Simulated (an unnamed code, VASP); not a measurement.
## Sn11Ge5Te16 (Sn0.7Ge0.3Te, rock-salt cubic) in two plane-wave programs

Wanted: the spread between two codes on one cell, functional and k mesh. The cell is invented: As first built, before any earlier steps moved the atoms or strained the cell (in the runner's words): 1x2x2 conventional cells of the SnTe type (32 atoms: 5 Ge, 11 Sn, 16 Te); Sn/Ge share their sites, the best of 600 random draws by like-pair counts in two shells; start lattice by linear mixing of the end members' cells; atoms moved at random by 0.02 A. It may not be a known or stable phase. Of the first pair: The structure shown is the start of the unnamed-code relaxation below; VASP solves that cell, so the two are compared at the walk's first step.

Main program and level: unnamed code; plane waves, with VASP 6.6.1 beside it; PBE.

### 1. Set-up

The cell holds 32 atoms: 5 Ge, 11 Sn and 16 Te. Cell: a = 6.215 Å, b = 12.430 Å, c = 12.430 Å, α = 90.0°, β = 90.0°, γ = 90.0°. It derives from SnTe (SnTe type, space group 225), repeated 1×2×2. As first built, before any earlier steps moved the atoms or strained the cell (in the runner's words): 1x2x2 conventional cells of the SnTe type (32 atoms: 5 Ge, 11 Sn, 16 Te); Sn/Ge share their sites, the best of 600 random draws by like-pair counts in two shells; start lattice by linear mixing of the end members' cells; atoms moved at random by 0.02 A.

### 2. The unnamed code: relaxation, PBE

The unnamed code runs on its default PAW (the set named soft_2) files.

The two programs are compared at the cell with which this relaxation starts, whose forces are those of its first step.

File input.yaml:

```yaml
crystal:
  lattice:
    - [6.21482, 0.0, 0.0]
    - [0.0, 12.42964, 0.0]
    - [0.0, 0.0, 12.42964]
  atoms:
    - { symbol: Ge, position: [0.99143, 0.00097, 0.9996] }
    - { symbol: Ge, position: [0.99516, 0.25112, 0.74992] }
    - { symbol: Ge, position: [0.50949, 0.24643, 0.49871] }
    - { symbol: Ge, position: [0.50016, 0.49938, 0.25105] }
    - { symbol: Ge, position: [0.00287, 0.50077, 0.50011] }
    - { symbol: Sn, position: [0.99777, 0.2503, 0.25144] }
    - { symbol: Sn, position: [0.50039, 0.99662, 0.25272] }
    - { symbol: Sn, position: [0.49841, 0.25142, 0.9992] }
    - { symbol: Sn, position: [0.00349, 0.99948, 0.50241] }
    - { symbol: Sn, position: [0.50422, 0.99897, 0.74531] }
    - { symbol: Sn, position: [0.00113, 0.49842, 0.00159] }
    - { symbol: Sn, position: [0.00123, 0.74941, 0.24848] }
    - { symbol: Sn, position: [0.49728, 0.75237, 0.00156] }
    - { symbol: Sn, position: [0.99932, 0.75053, 0.75149] }
    - { symbol: Sn, position: [0.49942, 0.4971, 0.75268] }
    - { symbol: Sn, position: [0.49898, 0.74902, 0.50005] }
    - { symbol: Te, position: [0.49694, 0.99827, 0.00037] }
    - { symbol: Te, position: [0.49774, 0.2507, 0.25066] }
    - { symbol: Te, position: [0.0064, 0.99959, 0.25017] }
    - { symbol: Te, position: [0.99829, 0.25194, 0.00081] }
    - { symbol: Te, position: [0.50128, 0.00307, 0.50049] }
    - { symbol: Te, position: [0.50093, 0.24792, 0.74722] }
    - { symbol: Te, position: [0.9984, 0.00019, 0.74827] }
    - { symbol: Te, position: [0.99698, 0.25125, 0.49912] }
    - { symbol: Te, position: [0.49818, 0.49948, 0.99827] }
    - { symbol: Te, position: [0.50284, 0.75234, 0.25171] }
    - { symbol: Te, position: [0.00503, 0.49686, 0.2515] }
    - { symbol: Te, position: [0.99965, 0.75226, 0.999] }
    - { symbol: Te, position: [0.50271, 0.50292, 0.50105] }
    - { symbol: Te, position: [0.50056, 0.74981, 0.75093] }
    - { symbol: Te, position: [0.99956, 0.49821, 0.75109] }
    - { symbol: Te, position: [0.00555, 0.75074, 0.50184] }
kpoints:
  mp_grid: { grid: [4, 2, 2], shift: [0.5, 0.5, 0.5] }
hamiltonian:
  xc: pbe
scf:
  occupations: { method: methfessel_paxton, width: 0.15 }
output:
  forces: true
  stress: true
relax:
  f_tol: 0.02
  max_steps: 45
  cell: { stress_tol: 0.1 }
```

Launch:

```sh
$ dft run input.yaml --threads 4 --pin off --max-ram 15360MiB --backend cpu --events-out ev --progress --plain --runs-dir out
```

Numbers of over 12 decimals in the logs are rounded to 6 here.

The program printed:

```text
The last accepted step is kept in <dir> (removed where the run ends without a failure and the disk answers)
Engine: dft, aarch64-unknown-linux-gnu
Pseudopotentials: kind: paw
Pseudopotential: Ge, paw, valence charge 14, recommended cutoff 420 eV (normal), Ge.paw
Pseudopotential: Sn, paw, valence charge 14, recommended cutoff 420 eV (normal), Sn.paw
Pseudopotential: Te, paw, valence charge 16, recommended cutoff 420 eV (normal), Te.paw
Functional definition: PBE
  parameter kappa = 0.804
  parameter beta = 0.066725
  exchange = pbe_x(kappa = kappa, mu = beta*pi^2/3)
  correlation = pbe_c(beta = beta)
Crystal: 32 atoms, lattice volume = 960.165 Å³
Basis set: ecut = 420 eV, 18781 PW (Γ), exchange–correlation on 90×180×180 points (8 copies of the dense FFT grid, shifted against one another)
Bands: 288, of which v1, the nominal top of the filled ones, is band 240 counted from 1 (239 counted from 0)
Symmetry: 1 space group operations
Space group: P1 (ITA 1), of the structure as read, at distance tolerance 9.9e-5 Å
k-points: 8 of 16 (time reversal used)
Non-local potential: Ge, projectors of the file, l = 0: 2, l = 1: 2, l = 2: 3, l = 3: 1
Non-local potential: Sn, projectors of the file, l = 0: 2, l = 1: 2, l = 2: 2, l = 3: 2
Non-local potential: Te, projectors of the file, l = 0: 2, l = 1: 2, l = 2: 2, l = 3: 2
PAW form: soft (Blöchl's): semilocal exchange-correlation on the pseudo side does not see the compensation charge
PAW one-centre angular grid: Ge, 590 points (default); XC on 64 Gauss nodes
PAW one-centre angular grid: Sn, 590 points (default); XC on 64 Gauss nodes
PAW one-centre angular grid: Te, 590 points (default); XC on 64 Gauss nodes
Initial density: superposition of atomic densities (neutral atoms: chi_scale 0, normalization atom), corrected by the library's trained network
Initial wavefunctions: pseudopotential atomic-orbital guess
Functional: x = pbe(κ = 0.804, μ = 0.219515), c = pbe(β = 0.066725)
SCF iter   1: F=—  HF=-199426.539741 eV  |F-HF|=—  |Δ(HF+E_count)|=         —  Δρ=1.24e-3  dr2=5.51e-2  ethr=1.77e-3  ⟨swp⟩=6.6  Hψ=9109  notcnv=0
preconditioner: auto → Resta (q_TF=auto, 2.431 Å⁻¹)  ε∞=4.5  [insulator: Δε(μ)=0.577 eV  Ē_g=8.061 eV  σ=0.150 eV  W_gap=1.02  n_scr=232 (ndim 8)  ℏωp=15.2 eV  f_vac=0.009  D(μ)=-0.35/eV (n_scr^D=0)  ε∞_Penn≈4.5]
SCF iter   2: F=—  HF=-199426.514181 eV  |F-HF|=—  |Δ(HF+E_count)|=   2.56e-2  S|Δr|=    0.00e0  Δρ=7.06e-4  dr2=6.69e-3  ethr=1.15e-5  ⟨swp⟩=2.0  Hψ=3736  notcnv=0
SCF iter   3: F=—  HF=-199426.514019 eV  |F-HF|=—  |Δ(HF+E_count)|=   1.62e-4  S|Δr|=    0.00e0  Δρ=2.58e-4  dr2=9.86e-4  ethr=1.39e-6  ⟨swp⟩=3.0  Hψ=4425  notcnv=0
SCF iter   4: F=—  HF=-199426.514137 eV  |F-HF|=—  |Δ(HF+E_count)|=   1.18e-4  S|Δr|=    0.00e0  Δρ=7.56e-5  dr2=6.78e-5  ethr=2.05e-7  ⟨swp⟩=2.0  Hψ=2644  notcnv=0
SCF iter   5: F=—  HF=-199426.514486 eV  |F-HF|=—  |Δ(HF+E_count)|=   3.49e-4  S|Δr|=    0.00e0  Δρ=2.92e-5  dr2=1.26e-5  ethr=1.41e-8  ⟨swp⟩=2.0  Hψ=3328  notcnv=0
SCF iter   6: F=—  HF=-199426.514491 eV  |F-HF|=—  |Δ(HF+E_count)|=   5.01e-6  S|Δr|=    0.00e0  Δρ=9.21e-6  dr2=1.45e-6  ethr=2.62e-9  ⟨swp⟩=2.0  Hψ=3338  notcnv=0
SCF iter   7: F=—  HF=-199426.514491 eV  |F-HF|=—  |Δ(HF+E_count)|=   3.26e-7  S|Δr|=    0.00e0  Δρ=3.71e-6  dr2=2.02e-7  ethr=3.01e-10  ⟨swp⟩=2.0  Hψ=3342  notcnv=0
SCF iter   8: F=-199426.514491 eV  HF=-199426.514491 eV  |F-HF|=4.10e-9  |Δ(HF+E_count)|=   8.64e-8  S|Δr|=    0.00e0  Δρ=1.32e-6  dr2=3.02e-8  ethr=2.08e-11  ⟨swp⟩=4.0  Hψ=7455  notcnv=0
WARN: on these k-points the computed levels leave a gap of 0.5372 eV at the electron count, 3.6 widths of the methfessel_paxton smearing (0.1500 eV); against the step filling of these same bands (every level under the gap full, every level over it empty) smearing changes F+E_penalty+E_count by +0.884 meV and its σ→0 estimate by -0.922 meV; at least one of the two is larger in size than the energy tolerance (0.100 meV [...]
SCF 1 converged in 8 iterations: F = -199426.514491 eV  dr2 = 3.02e-8
  greatest PAW one-centre occupation: 0.998 electrons in one spin orbital (limit 2), on the Ge atom at site 2 (counted from 0), in its partial waves of l = 2
relax step   1: F+E_penalty+E_count = -199426.51449132 eV  Δ(F+E_penalty+E_count) = +0.000e0 eV  max|allowed force component| = 5.212e-1 eV/Å  Δτ_max = 0.0000 Å  P = +2.118 GPa  Ω = 960.165 Å³  (8 SCF iters, dr2 threshold 1.00e-7 eV, accepted)
Crystal: 32 atoms, lattice volume = 1030.699 Å³
[...]
iter 1 solved again at ethr=2.60e-7 eV; its pass at ethr=3.10e-3 eV (dr2=1.25e-3 eV) is discarded
SCF iter   1: F=—  HF=-199427.444464 eV  |F-HF|=—  |Δ(HF+E_count)|=         —  Δρ=6.42e-4  dr2=1.20e-4  ethr=2.60e-7  ⟨swp⟩=4.0  Hψ=14560  notcnv=0
preconditioner: auto → Resta (q_TF=auto, 2.403 Å⁻¹)  ε∞=4.5  [insulator: Δε(μ)=0.828 eV  Ē_g=7.845 eV  σ=0.150 eV  W_gap=1.00  n_scr=238 (ndim 8)  ℏωp=14.7 eV  f_vac=0.016  D(μ)=-0.01/eV (n_scr^D=0)  ε∞_Penn≈4.5]
SCF iter   2: F=—  HF=-199427.498427 eV  |F-HF|=—  |Δ(HF+E_count)|=   5.40e-2  S|Δr|=    0.00e0  Δρ=3.24e-4  dr2=2.51e-5  ethr=2.50e-8  ⟨swp⟩=2.0  Hψ=2946  notcnv=0
[...]
SCF converged after 8 iterations
Stability not checked: this state was not tested for a lower state beside it, because cold or Methfessel-Paxton smearing, or corrected tetrahedra, fill the levels in a way that the test cannot read (fill_not_monotonic; see scf.lower_state_search)
Free energy (F): -199427.516887 eV
Harris-Foulkes:  -199427.516887 eV  (|F-HF|=2.91e-10)
Internal energy: -199427.517000 eV  (E = F + TS)
E sigma→0 (E₀):  -199427.516915 eV
Entropy (-TS):   0.000113 eV (0.004 meV/atom)
Fermi energy:    8.740125 eV
Step filling:    the computed levels leave a gap of 0.8260 eV = 5.5 smearing widths at the electron count; against every level under it full and every level over it empty, smearing changes F+E_penalty+E_count by +6.56e-3 meV and its σ→0 estimate by -0.022 meV
--- Per-component energies (eV) ---
  E_band       = -6273.942553
  E_kinetic    = 5458.523097
  E_local      = -43612.643230  (includes V_loc(G=0)·N_el)
  E_nonlocal   = -3257.811623
  E_hartree    = 24811.947809
  E_xc         = -6573.371530
  E_vxc        = -3038.022884  (∫ρ·V_xc dr)
  E_paw        = -130135.387670  (= ΣΔE_a)
  E_vpaw       = -11447.883399  (= ΣTr[D̂ρ^β])
  E_aug_tail   = -0.001459  (compensation charges beyond the density's cutoff)
  E_ewald      = -46118.772394
  E_smearing   = 0.000113  (= −TS)
  E_closure    = 0.000000  (closes the sum)
  Σ components = -199427.516887   (vs F -199427.516887, Δ=0.00e0)
--- Forces (eV/Å), atoms counted from 1 ---
  atom   1  Ge    -0.00092493     0.00077039    -0.00025359
  atom   2  Ge     0.00050620    -0.00006129     0.00107038
  atom   3  Ge     0.00083623     0.00123025    -0.00049008
  atom   4  Ge    -0.00152562    -0.00047626     0.00100654
  atom   5  Ge     0.00289190    -0.00228609     0.00098973
  atom   6  Sn    -0.00127367     0.00223955    -0.00056235
  atom   7  Sn    -0.00106681    -0.00082595    -0.00206495
  atom   8  Sn     0.00024678     0.00062000     0.00081675
  atom   9  Sn     0.00036542     0.00155126     0.00155069
  atom  10  Sn     0.00022588    -0.00110128     0.00164851
  atom  11  Sn     0.00040171    -0.00043414     0.00085518
  atom  12  Sn     0.00051037    -0.00052915     0.00208598
  atom  13  Sn    -0.00002253    -0.00037700     0.00075326
  atom  14  Sn    -0.00063722    -0.00057824    -0.00166006
  atom  15  Sn    -0.00167564     0.00213263    -0.00066066
  atom  16  Sn     0.00034075    -0.00220386    -0.00065336
  atom  17  Te    -0.00139082    -0.00038565    -0.00096658
  atom  18  Te     0.00186040    -0.00066641     0.00034571
  atom  19  Te     0.00200996    -0.00158421    -0.00126404
  atom  20  Te    -0.00047251    -0.00020366     0.00026197
  atom  21  Te    -0.00094098     0.00145913    -0.00034854
  atom  22  Te    -0.00016378     0.00002621    -0.00252344
  atom  23  Te     0.00156966    -0.00093770     0.00037334
  atom  24  Te    -0.00232029     0.00157949     0.00049498
  atom  25  Te    -0.00036567     0.00086750     0.00073939
  atom  26  Te    -0.00089634     0.00134843    -0.00157764
  atom  27  Te    -0.00086651    -0.00036312    -0.00044484
  atom  28  Te     0.00172397     0.00110584     0.00104181
  atom  29  Te    -0.00081034    -0.00017968     0.00155414
  atom  30  Te    -0.00001836    -0.00096236     0.00165501
  atom  31  Te     0.00154094     0.00008173    -0.00149015
  atom  32  Te     0.00034201    -0.00085643    -0.00228384
  max |Σ_I F_I| component: 7.08e-7 eV/Å
--- Stress (GPa, compression-positive) ---
       -0.009960      -0.000645       0.000303
       -0.000645      -0.000420      -0.000895
        0.000303      -0.000895      -0.001153
  P = ⅓ Tr σ = -0.0038 GPa (-0.038 kbar)
--- Relaxed structure (9 steps of the walk, 8 accepted, 1 SCFs on fresh bases) ---
  F+E_penalty+E_count = -199427.51688655 eV   max|allowed force component| = 2.892e-3 eV/Å   (the final SCF, on the basis selected at the relaxed cell)
  cell:  # Å, volume = 1027.5879 Å³
    - [6.357524, 0.022077, -0.028365]
    - [0.044154, 12.703299, -0.171868]
    - [-0.056729, -0.171868, 12.726457]
  atoms:
    - { symbol: Ge, position: [0.967516, -0.00952495, 1.011385] }
    - { symbol: Ge, position: [0.980249, 0.238955, 0.761469] }
    - { symbol: Ge, position: [0.546164, 0.242457, 0.513827] }
    - { symbol: Ge, position: [0.455910, 0.489663, 0.262715] }
    - { symbol: Ge, position: [0.023144, 0.486442, 0.511114] }
    - { symbol: Sn, position: [0.983569, 0.249589, 0.259615] }
    - { symbol: Sn, position: [0.489580, 0.994528, 0.254241] }
    - { symbol: Sn, position: [0.497529, 0.248330, 1.009150] }
    - { symbol: Sn, position: [0.0050113, 0.994589, 0.509432] }
    - { symbol: Sn, position: [0.499995, 0.996740, 0.755122] }
    - { symbol: Sn, position: [0.000353648, 0.492000, 0.00708948] }
    - { symbol: Sn, position: [-0.00623317, 0.746378, 0.252650] }
    - { symbol: Sn, position: [0.492056, 0.748029, 0.00301755] }
    - { symbol: Sn, position: [0.996403, 0.742450, 0.751002] }
    - { symbol: Sn, position: [0.508066, 0.494882, 0.756078] }
    - { symbol: Sn, position: [0.494791, 0.738802, 0.500705] }
    - { symbol: Te, position: [0.517586, 1.005488, -0.00298437] }
    - { symbol: Te, position: [0.490389, 0.264601, 0.248692] }
    - { symbol: Te, position: [-0.00320388, 1.006219, 0.237137] }
    - { symbol: Te, position: [1.004297, 0.250606, -0.014038] }
    - { symbol: Te, position: [0.514242, 0.015655, 0.496244] }
    - { symbol: Te, position: [0.529937, 0.253290, 0.737801] }
    - { symbol: Te, position: [1.008629, 0.013535, 0.749836] }
    - { symbol: Te, position: [1.001324, 0.261840, 0.499438] }
    - { symbol: Te, position: [0.508505, 0.504940, 0.995696] }
    - { symbol: Te, position: [0.502487, 0.753370, 0.243939] }
    - { symbol: Te, position: [0.00637424, 0.504028, 0.246074] }
    - { symbol: Te, position: [1.000399, 0.763950, 0.993797] }
    - { symbol: Te, position: [0.477834, 0.497804, 0.486495] }
    - { symbol: Te, position: [0.504818, 0.754145, 0.742740] }
    - { symbol: Te, position: [1.013652, 0.500344, 0.734695] }
    - { symbol: Te, position: [0.000417512, 0.753736, 0.494645] }
```

Run time: 18 min. Hardware: 4 threads of Arm Neoverse V1, shared host; peak memory 5.6 GiB.

Reading the cycles: dr2 is the Hartree energy of the density residual (eV), the measure of convergence; HF is the Harris–Foulkes estimate of the energy, which meets the free energy F at convergence.

### 3. VASP: single point, PBE, start cell, pair 1

The same cell, functional, mesh and smearing now go to VASP, with its own data sets.

Lines of VASP's logs that name or quote its potential files are left out.

File INCAR:

```
SYSTEM = Sn11Ge5Te16
PREC = Accurate
ENCUT = 410
EDIFF = 1E-06
NELM = 120
ISMEAR = 1
SIGMA = 0.15
LREAL = Auto
ALGO = Normal
GGA = PE
NBANDS = 188
LORBIT = 11
LWAVE = .FALSE.
LCHARG = .FALSE.
ISIF = 2
ISYM = 0
LASPH = .TRUE.
GGA_COMPAT = .FALSE.
EFERMI = MIDGAP
KPAR = 4
```

File POSCAR:

```
Sn11Ge5Te16
1.0
    6.2148200000      0.0000000000      0.0000000000
    0.0000000000     12.4296400000      0.0000000000
    0.0000000000      0.0000000000     12.4296400000
Ge Sn Te
5 11 16
Direct
    0.9914365983      0.0009734795      0.9996025629
    0.9951535201      0.2511174901      0.7499171336
    0.5094918276      0.2464270888      0.4987111453
    0.5001592966      0.4993789040      0.2510531278
    0.0028641216      0.5007707383      0.5001110249
    0.9977762831      0.2502968710      0.2514393015
    0.5003845646      0.9966177621      0.2527185019
    0.4984054245      0.2514232110      0.9992002986
    0.0034916538      0.9994818836      0.5024119765
    0.5042141204      0.9989669854      0.7453071851
    0.0011263399      0.4984215150      0.0015929665
    0.0012228834      0.7494102806      0.2484786365
    0.4972790845      0.7523709456      0.0015607853
    0.9993209779      0.7505285752      0.7514940095
    0.4994191304      0.4971020882      0.7526766664
    0.4989846850      0.7490160616      0.5000466627
    0.4969411825      0.9982670455      0.0003700831
    0.4977457111      0.2506991353      0.2506589089
    0.0064040471      0.9995864723      0.2501681465
    0.9982911814      0.2519381092      0.0008125738
    0.5012856366      0.0030732990      0.5004891533
    0.5009316440      0.2479235119      0.7472219630
    0.9984038154      0.0001930868      0.7482678501
    0.9969878452      0.2512462147      0.4991214548
    0.4981801565      0.4994834927      0.9982670455
    0.5028464219      0.7523387644      0.2517128412
    0.0050363486      0.4968607297      0.2515036638
    0.9996427893      0.7522583116      0.9989991665
    0.5027176974      0.5029188295      0.5010523233
    0.5005615609      0.7498125449      0.7509308395
    0.9995623365      0.4982123376      0.7510917452
    0.0055512469      0.7507377527      0.5018407613
```

File KPOINTS:

```
Points of the shifted mesh
16
Reciprocal
 0.1250000000  0.2500000000  0.2500000000 1
 0.1250000000  0.2500000000  0.7500000000 1
 0.1250000000  0.7500000000  0.2500000000 1
 0.1250000000  0.7500000000  0.7500000000 1
 0.3750000000  0.2500000000  0.2500000000 1
 0.3750000000  0.2500000000  0.7500000000 1
 0.3750000000  0.7500000000  0.2500000000 1
 0.3750000000  0.7500000000  0.7500000000 1
 0.6250000000  0.2500000000  0.2500000000 1
 0.6250000000  0.2500000000  0.7500000000 1
 0.6250000000  0.7500000000  0.2500000000 1
 0.6250000000  0.7500000000  0.7500000000 1
 0.8750000000  0.2500000000  0.2500000000 1
 0.8750000000  0.2500000000  0.7500000000 1
 0.8750000000  0.7500000000  0.2500000000 1
 0.8750000000  0.7500000000  0.7500000000 1
```

Potentials, in the order of the species: Ge_d, Sn_d and Te (PBE family, release 64).

Launch:

```sh
$ mpirun -np 4 vasp_std
```

The program printed:

```text
[banner, memory and clock lines left out]
running    4 mpi-ranks, on    1 nodes
[...]
LDA part: xc-table for (Slater+PW92), standard interpolation
 POSCAR, INCAR and KPOINTS ok, starting setup
[...]
entering main loop
       N       E                     dE             d eps       ncg     rms          rms(c)
DAV:   1     0.402766832982E+04    0.40277E+04   -0.11297E+05  7112   0.218E+03
DAV:   2     0.772978459712E+03   -0.32547E+04   -0.31636E+04  6016   0.655E+02
DAV:   3    -0.213684673370E+02   -0.79435E+03   -0.75527E+03  6672   0.235E+02
DAV:   4    -0.116668937748E+03   -0.95300E+02   -0.91055E+02  7072   0.799E+01
[...]
DAV:  13    -0.121109567110E+03    0.54853E-06   -0.11896E-05  6592   0.114E-02    0.154E-02
DAV:  14    -0.121109570098E+03   -0.29885E-05   -0.26848E-06  4704   0.575E-03    0.124E-02
DAV:  15    -0.121109569986E+03    0.11161E-06   -0.95632E-07  3768   0.339E-03
   1 F= -.12110957E+03 E0= -.12112327E+03  d E =0.411053E-01
```

OUTCAR, selected parts (step 3):

```text
  Total       13.3349596     11.7413447     11.9276120     -0.0327884     -0.0824913     -0.0524249
  in kB       22.2513636     19.5921802     19.9029948     -0.0547123     -0.1376490     -0.0874787
  external PRESSURE =      20.5821795 kB  Pullay stress =       0.0000000 kB

 POSITION                                       TOTAL-FORCE (eV/Angst)
 -----------------------------------------------------------------------------------
      6.16160      0.01210     12.42470        -0.012752     -0.029969      0.036453
      6.18470      3.12130      9.32120        -0.015837      0.009797     -0.031326
      3.16640      3.06300      6.19880         0.026550      0.069047      0.023462
      3.10840      6.20710      3.12050        -0.031298     -0.112672      0.117995
      0.01780      6.22440      6.21620        -0.005009     -0.098447     -0.000719
      6.20100      3.11110      3.12530        -0.004401     -0.047287      0.009563
      3.10980     12.38760      3.14120         0.063920      0.185460     -0.198986
      3.09750      3.12510     12.41970        -0.003829     -0.130977     -0.013619
      0.02170     12.42320      6.24480        -0.028677      0.091655     -0.103078
      3.13360     12.41680      9.26390        -0.082223      0.022418      0.285463
      0.00700      6.19520      0.01980        -0.048768      0.087911      0.000858
      0.00760      9.31490      3.08850        -0.001032     -0.059855      0.076812
      3.09050      9.35170      0.01940         0.013572     -0.038189     -0.032016
      6.21060      9.32880      9.34080         0.002066     -0.045009     -0.053683
[...]
-----------------------------------------------------------------------------------
    total drift:                                0.012380     -0.029688      0.009540

  FREE ENERGIE OF THE ION-ELECTRON SYSTEM (eV)
  ---------------------------------------------------
  free  energy   TOTEN  =      -121.1095699865 eV

  energy  without entropy=     -121.1506753178  energy(sigma->0) =     -121.12327176

[... 3 further parts left out ...]
[key lines of the parts left out:]
E-fermi :   7.1040
```

The run ends at a pressure of 2.06 GPa, with forces up to 0.67 eV/Å.

(Part 1 of 2 ends here.)

[Lines on the potential files, build, host, timing and source positions are cut from VASP's logs without a mark.]

[Logs are printed without paths, hosts, clocks, repeated set-up lines and the standing remarks that a program may print on its own settings, such as how far it seeks lower states.]

[Hosts, paths, dates, database ids (printed as entryN), source tags and the programs' standing remarks are cut or masked in the printed files.]

[VASP runs that did not converge can be left out without a line of their own.]
